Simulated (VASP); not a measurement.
# MnSe (F-43m) in VASP: a series of runs, part 2 of 2

VASP 6.6.1.

### Step 4. Single point, PBEsol+D4, collinear spin, typed start

Input file INCAR:

```
ALGO = Normal
EDIFF = 1E-6
ENCUT = 520
GGA = PS
ISIF = 2
ISMEAR = -1
ISPIN = 2
IVDW = 13
LASPH = True
LCHARG = True
LELF = True
LMAXMIX = 4
LORBIT = 11
LREAL = False
LVHAR = True
LWAVE = False
MAGMOM = 4 0
NBANDS = 20
NELM = 150
PREC = Accurate
SIGMA = 0.1
```

Input file KPOINTS:

```
k-points
0
Gamma
  9 9 9
```

Input file POSCAR:

```
MnSe
1.0
    0.0000000000      2.9100000000      2.9100000000
    2.9100000000      0.0000000000      2.9100000000
    2.9100000000      2.9100000000      0.0000000000
Mn Se
1 1
Direct
    0.0000000000      0.0000000000      0.0000000000
    0.2500000000      0.2500000000      0.2500000000
```

Potentials or basis: VASP PAW PBE potentials, release 64 (Mn_pv, Se).

Started as:

```sh
$ cat potpaw_PBE.64/Mn_pv/POTCAR potpaw_PBE.64/Se/POTCAR > POTCAR
$ mpirun -np 1 vasp_std > vasp.out
```

OUTCAR:

```text
EDIFF = 1E-6
   ENCUT = 520
   GGA = PS
   ISIF = 2
   ISMEAR = -1
   ISPIN = 2
   IVDW = 13
   LASPH = True
   LORBIT = 11
   LREAL = False
   NELM = 150
   PREC = Accurate

 ion  position               nearest neighbor table
   1  0.000  0.000  0.000-   2 2.52   2 2.52   2 2.52   2 2.52
   2  0.250  0.250  0.250-   1 2.52   1 2.52   1 2.52   1 2.52

  LATTYP: Found a face centered cubic cell.
 ALAT       =     5.8200000000

  Lattice vectors:

 A1 = (   0.0000000000,   2.9100000000,   2.9100000000)
 A2 = (   2.9100000000,   0.0000000000,   2.9100000000)
 A3 = (   2.9100000000,   2.9100000000,   0.0000000000)

Analysis of symmetry for initial positions (statically):
=====================================================================
 Subroutine PRICEL returns:
 Original cell was already a primitive cell.

 Routine SETGRP: Setting up the symmetry group for a
 face centered cubic supercell.

 Subroutine GETGRP returns: Found 24 space group operations
 (whereof 24 operations were pure point group operations)
 out of a pool of 48 trial point group operations.

The static configuration has the point symmetry T_d .

Analysis of symmetry for dynamics (positions and initial velocities):
=====================================================================
 Subroutine PRICEL returns:
 Original cell was already a primitive cell.

 Routine SETGRP: Setting up the symmetry group for a
 face centered cubic supercell.

 Subroutine GETGRP returns: Found 24 space group operations
 (whereof 24 operations were pure point group operations)
 out of a pool of 48 trial point group operations.

The dynamic configuration has the point symmetry T_d .

Analysis of structural, dynamic, and magnetic symmetry:
=====================================================================
 Subroutine PRICEL returns:
 Original cell was already a primitive cell.

 Routine SETGRP: Setting up the symmetry group for a
 face centered cubic supercell.

 Subroutine GETGRP returns: Found 24 space group operations
 (whereof 24 operations were pure point group operations)
 out of a pool of 48 trial point group operations.

The overall configuration has the point symmetry T_d .

 Subroutine INISYM returns: Found 24 space group operations
 (whereof 24 operations are pure point group operations),
 and found     1 'primitive' translations

----------------------------------------------------------------------------------------

                                     Primitive cell

  volume of cell :      49.2843

  direct lattice vectors                    reciprocal lattice vectors
     0.000000000  2.910000000  2.910000000    -0.171821306  0.171821306  0.171821306
     2.910000000  0.000000000  2.910000000     0.171821306 -0.171821306  0.171821306
     2.910000000  2.910000000  0.000000000     0.171821306  0.171821306 -0.171821306

  length of vectors
     4.115361467  4.115361467  4.115361467     0.297603232  0.297603232  0.297603232

  position of ions in fractional coordinates (direct lattice)
     0.000000000  0.000000000  0.000000000
     0.250000000  0.250000000  0.250000000

  ion indices of the primitive-cell ions
   primitive index   ion index
                 1           1
[... 65 lines left out ...]
   ISTART =      0    job   : 0-new  1-cont  2-samecut
   ICHARG =      2    charge: 1-file 2-atom 10-const
   ISPIN  =      2    spin polarized calculation?
   LNONCOLLINEAR =      F non collinear calculations
   LSORBIT =      F    spin-orbit coupling
   LASPH  =      T    aspherical Exc in radial PAW
   ENCUT  =  520.0 eV  38.22 Ry    6.18 a.u.   7.65  7.65  7.65*2*pi/ulx,y,z
   NELM   =    150;   NELMIN=  2; NELMDL= -5     # of ELM steps
   EDIFF  = 0.1E-05   stopping-criterion for ELM
   LREAL  =      F    real-space projection
   EDIFFG = 0.1E-04   stopping-criterion for IOM
   NSW    =      0    number of steps for IOM
   IBRION =     -1    ionic relax: 0-MD 1-quasi-New 2-CG
   NFREE  =      0    steps in history (QN), initial steepest desc. (CG)
   ISIF   =      2    stress and relaxation
   ISYM   =      2    0-nonsym 1-usesym 2-fastsym
   POTIM  = 0.5000    time-step for ionic-motion
   TEBEG  =    0.0;   TEEND  =   0.0 temperature during run
   PSTRESS=    0.0 pullay stress
   NELECT =      19.0000    total number of electrons
   NUPDOWN=      -1.0000    fix difference up-down
   EMIN   =  10.00;   EMAX   =-10.00  energy-range for DOS
   EFERMI =   0.00;   METHOD = LEGACY
   ISMEAR =    -1;   SIGMA  =   0.10  broadening in eV -4-tet -1-fermi 0-gaus
   EFERMI_NEDOS =   21; number of points for ismear=-14 and -15
   IALGO  =     38    algorithm
   IMIX   =      4    mixing-type and parameters
     AMIX     =   0.40;   BMIX     =  1.00
     AMIX_MAG =   1.60;   BMIX_MAG =  1.00
  volume/ion in A,a.u.               =      24.64       166.29
  Fermi-wavevector in a.u.,A,eV,Ry     =   1.191488  2.251586 19.315428  1.419644
  Thomas-Fermi vector in A             =   2.327549
   LORBIT       =     11    0 simple, 1 ext, 2 COOP (PROOUT), +10 PAW based schemes
   GGA     = PS    functional components
   LHFCALC =     F    Hartree Fock is set to
   AEXX    =    0.0000 exact exchange contribution
   IVDW    =    13    specifies the selected vdW correction
   LEPSILON=     F    determine dielectric tensor
   LRPA    =     F    only Hartree local field effects (RPA)
 spin polarized calculation
  energy-cutoff  :      520.00
  volume of cell :       49.28
 maximum number of plane-waves:      1363
   NGX = 15   NGY = 15   NGZ = 15

 number of electron      19.0000013 magnetization       4.8394100

 Free energy of the ion-electron system (eV)
  ---------------------------------------------------
  ext. energy  EPLUGINS =         0.00000000
  ---------------------------------------------------
  free energy    TOTEN  =       -13.89485238 eV

  energy without entropy =      -13.86562639  energy(sigma->0) =      -13.88023939

 E-fermi :   3.6033     XC(G=0):  -9.3248

 val. band max:        3.5727885418   @ k =   0.2222   0.0000   0.0000
 cond. band min:       3.6287774835   @ k =  -0.4444   0.4444   0.0000
 fundamental gap:      0.0559889417
 Fermi energy:         3.6032584445

 spin component 1

 k-point     1 :       0.0000    0.0000    0.0000
  band No.  band energies     occupation
      1     -46.9589      1.00000
      2     -46.9589      1.00000
      3     -46.9589      1.00000
      4     -10.2902      1.00000
      5      -0.9676      1.00000
      6      -0.9676      1.00000
[... 541 lines left out ...]
     19      17.2275      0.00000
     20      17.2275      0.00000

 [... further k-points ...]

 spin component 2

 k-point     1 :       0.0000    0.0000    0.0000
  band No.  band energies     occupation
      1     -42.4976      1.00000
      2     -42.4976      1.00000
      3     -42.4976      1.00000
      4     -10.0371      1.00000
      5       0.7145      1.00000
      6       0.7145      1.00000
[... 541 lines left out ...]
     19      17.8249      0.00000
     20      17.8249      0.00000

 [... further k-points ...]

------------------------ aborting loop because EDIFF is reached ----------------------------------------

  DFT-D4 for vdW energy calculation

  Edisp (eV):   -0.40081

  FORCE on cell =-STRESS in cart. coord.  units (eV):
  Direction    XX          YY          ZZ          XY          YZ          ZX
  --------------------------------------------------------------------------------------
  -------------------------------------------------------------------------------------
  Total      -0.48761    -0.48761    -0.48761     0.00000     0.00000     0.00000
  in kB     -15.85159   -15.85159   -15.85159     0.00000     0.00000     0.00000
  external pressure =      -15.85 kB  Pullay stress =        0.00 kB

 VOLUME and BASIS-vectors are now :
 -----------------------------------------------------------------------------
  energy-cutoff  :      520.00
  volume of cell :       49.28
      direct lattice vectors                 reciprocal lattice vectors
     0.000000000  2.910000000  2.910000000    -0.171821306  0.171821306  0.171821306
     2.910000000  0.000000000  2.910000000     0.171821306 -0.171821306  0.171821306
     2.910000000  2.910000000  0.000000000     0.171821306  0.171821306 -0.171821306

 POSITION                                       TOTAL-FORCE (eV/Angst)
 -----------------------------------------------------------------------------------
      0.00000      0.00000      0.00000         0.000000      0.000000      0.000000
      1.45500      1.45500      1.45500        -0.000000     -0.000000     -0.000000
 -----------------------------------------------------------------------------------
    total drift:                               -0.000000     -0.000000      0.000000

  FREE ENERGIE OF THE ION-ELECTRON SYSTEM (eV)
  ---------------------------------------------------
  free  energy   TOTEN  =       -14.2956647511 eV

  energy  without entropy=      -14.2664387569  energy(sigma->0) =      -14.28105175

 total charge

# of ion       s       p       d       tot
------------------------------------------
    1        0.270   6.208   4.910  11.388
    2        1.436   2.438   0.032   3.906
--------------------------------------------------
tot          1.706   8.646   4.942  15.294

 magnetization (x)

# of ion       s       p       d       tot
------------------------------------------
    1        0.053   0.066   4.152   4.271
    2        0.010   0.044   0.021   0.075
--------------------------------------------------
tot          0.064   0.110   4.173   4.346
```

OSZICAR:

```text
N       E                     dE             d eps       ncg     rms          rms(c)
DAV:   1     0.144037760081E+03    0.14404E+03   -0.99974E+03  2864   0.904E+02
DAV:   2    -0.722024386098E+01   -0.15126E+03   -0.14251E+03  2880   0.259E+02
DAV:   3    -0.148253340478E+02   -0.76051E+01   -0.75261E+01  3236   0.641E+01
DAV:   4    -0.149136145239E+02   -0.88280E-01   -0.88244E-01  3180   0.708E+00
DAV:   5    -0.149148709180E+02   -0.12564E-02   -0.12564E-02  3148   0.871E-01    0.939E+00
DAV:   6    -0.140186152131E+02    0.89626E+00   -0.64997E+00  3084   0.289E+01    0.984E+00
DAV:   7    -0.139011548585E+02    0.11746E+00   -0.85215E-01  3092   0.123E+01    0.516E+00
DAV:   8    -0.139008606367E+02    0.29422E-03   -0.31162E-02  3192   0.133E+00    0.273E+00
DAV:   9    -0.138925025154E+02    0.83581E-02   -0.20253E-02  2976   0.122E+00    0.468E-01
DAV:  10    -0.138943610597E+02   -0.18585E-02   -0.54599E-03  2928   0.651E-01    0.242E-01
DAV:  11    -0.138947857202E+02   -0.42466E-03   -0.55829E-04  3144   0.179E-01    0.993E-02
DAV:  12    -0.138948359689E+02   -0.50249E-04   -0.11665E-04  3056   0.909E-02    0.523E-02
DAV:  13    -0.138948407257E+02   -0.47568E-05   -0.14337E-05  3076   0.458E-02    0.369E-02
DAV:  14    -0.138948512955E+02   -0.10570E-04   -0.90569E-06  2944   0.258E-02    0.734E-03
DAV:  15    -0.138948523999E+02   -0.11044E-05   -0.13717E-06  3020   0.886E-03    0.247E-03
DAV:  16    -0.138948523847E+02    0.15161E-07   -0.13261E-07  1724   0.298E-03
   1 F= -.14295665E+02 E0= -.14281052E+02  d E =-.292260E-01  mag=     4.8398
```

It took 44 s on 1 thread of AMD EPYC 9R14 (Zen 4), shared host; peak memory 0.2 GiB.

Results:

```
Free energy                                           : -14.2957 eV
Pressure                                              : -1.6 GPa
Band gap on the k mesh                                : none (metal or under the smearing width)
Net moment                                            : 4.84 μB per cell
Site moments                                          : Mn +4.27; Se +0.07 μB
Valence electrons inside the program's atomic spheres : Mn 11.39; Se 3.91
Dispersion energy per atom                            : -0.200 eV
```

Levels at points of the mesh, in eV from the Fermi level:
Spin up:
| k point | band 8 | band 9 | band 10 | band 11 | band 12 | band 13 | band 14 | band 15 | band 16 | band 17 |
| --- | --- | --- | --- | --- | --- | --- | --- | --- | --- | --- |
| (0.00, 0.00, 0.00) | -3.17 | -3.17 | 0.42 | 0.42 | 0.42 | 0.65 | 5.48 | 5.48 | 5.48 | 10.36 |
Spin down:
```csv
k point,band 4,band 5,band 6,band 7,band 8,band 9,band 10,band 11
"(0.00, 0.00, 0.00)",-13.64,-2.89,-2.89,-2.89,0.79,0.79,1.60,3.00
```

Caveat: the PAW data sets were made with another functional, which shifts forces and pressure a little; a cell with one magnetic atom can't hold antiferromagnetic order, which such compounds often take; semilocal functionals often make such compounds metallic where correlation or magnetic order opens a gap, which also shifts bond lengths; pairwise dispersion overbinds metals, which lowers pressure and volume.

### Step 5. Single point, PBEsol+D4, collinear spin, typed start

Input file INCAR:

```
PREC = Accurate
ENCUT = 520
EDIFF = 1E-7
ISMEAR = -1
SIGMA = 0.05
LREAL = F
LASPH = T
NELM = 150
ALGO = Normal
ISIF = 2
LWAVE = F
LCHARG = F
ISPIN = 2
MAGMOM = 4 0
LORBIT = 11
LMAXMIX = 4
GGA = PS
IVDW = 13
NBANDS = 20
```

Input file KPOINTS:

```
regular mesh
0
Gamma
  9 9 9
```

POSCAR is that of step 4.

Started as:

```sh
$ cat potpaw_PBE.64/Mn_pv/POTCAR potpaw_PBE.64/Se/POTCAR > POTCAR
$ mpirun -np 1 vasp_std > vasp.out
```

Wall time 42 s (1 thread of AMD EPYC 9R14 (Zen 4), shared host); peak memory 0.2 GiB.

Results (log left out):

```
Free energy                                           : -14.2845 eV
Pressure                                              : -1.3 GPa
Band gap on the k mesh                                : none (metal or under the smearing width)
Net moment                                            : 4.88 μB per cell
Site moments                                          : Mn +4.30; Se +0.08 μB
Valence electrons inside the program's atomic spheres : Mn 11.39; Se 3.91
Dispersion energy per atom                            : -0.200 eV
```

Levels at points of the mesh, in eV from the Fermi level:
Spin up:
```tsv
k point	band 9	band 10	band 11	band 12	band 13	band 14	band 15	band 16
(0.00, 0.00, 0.00)	-3.23	0.38	0.38	0.38	0.61	5.44	5.44	5.44
```
Spin down:
| k point | band 5 | band 6 | band 7 | band 8 | band 9 | band 10 |
| --- | --- | --- | --- | --- | --- | --- |
| (0.00, 0.00, 0.00) | -2.92 | -2.92 | -2.92 | 0.75 | 0.75 | 1.57 |

Caveat: the PAW data sets were made with another functional, which shifts forces and pressure a little; a cell with one magnetic atom can't hold antiferromagnetic order, which such compounds often take; semilocal functionals often make such compounds metallic where correlation or magnetic order opens a gap, which also shifts bond lengths; pairwise dispersion overbinds metals, which lowers pressure and volume. With open d or f shells a metallic result of PBEsol can be an artefact of self-interaction; +U or a hybrid may open a gap.

### Step 6. The runs side by side

| smearing | gap on the mesh (eV) | pressure (GPa) | moment (μB) |
| --- | --- | --- | --- |
| fermi-dirac 0.3 eV | none | -3.3 | 4.50 |
| fermi-dirac 0.2 eV | none | -2.4 | 4.71 |
| fermi-dirac 0.1 eV | none | -1.6 | 4.84 |
| fermi-dirac 0.05 eV | none | -1.3 | 4.88 |

Alike in all rows: task single point; level PBEsol+D4; potentials or basis VASP PAW PBE potentials, release 64 (Mn_pv, Se); spin collinear, typed start; cell as given; k mesh 9 × 9 × 9; cutoff (eV) 520.

Every run on the cell as given and a fine mesh finds a metal.

Caveats: the PAW data sets were made with another functional, which shifts forces and pressure a little; a cell with one magnetic atom can't hold antiferromagnetic order, which such compounds often take; semilocal functionals often make such compounds metallic where correlation or magnetic order opens a gap, which also shifts bond lengths; pairwise dispersion overbinds metals, which lowers pressure and volume.

Total energies depend on the potentials used, so only differences within one code and one set of settings carry meaning.
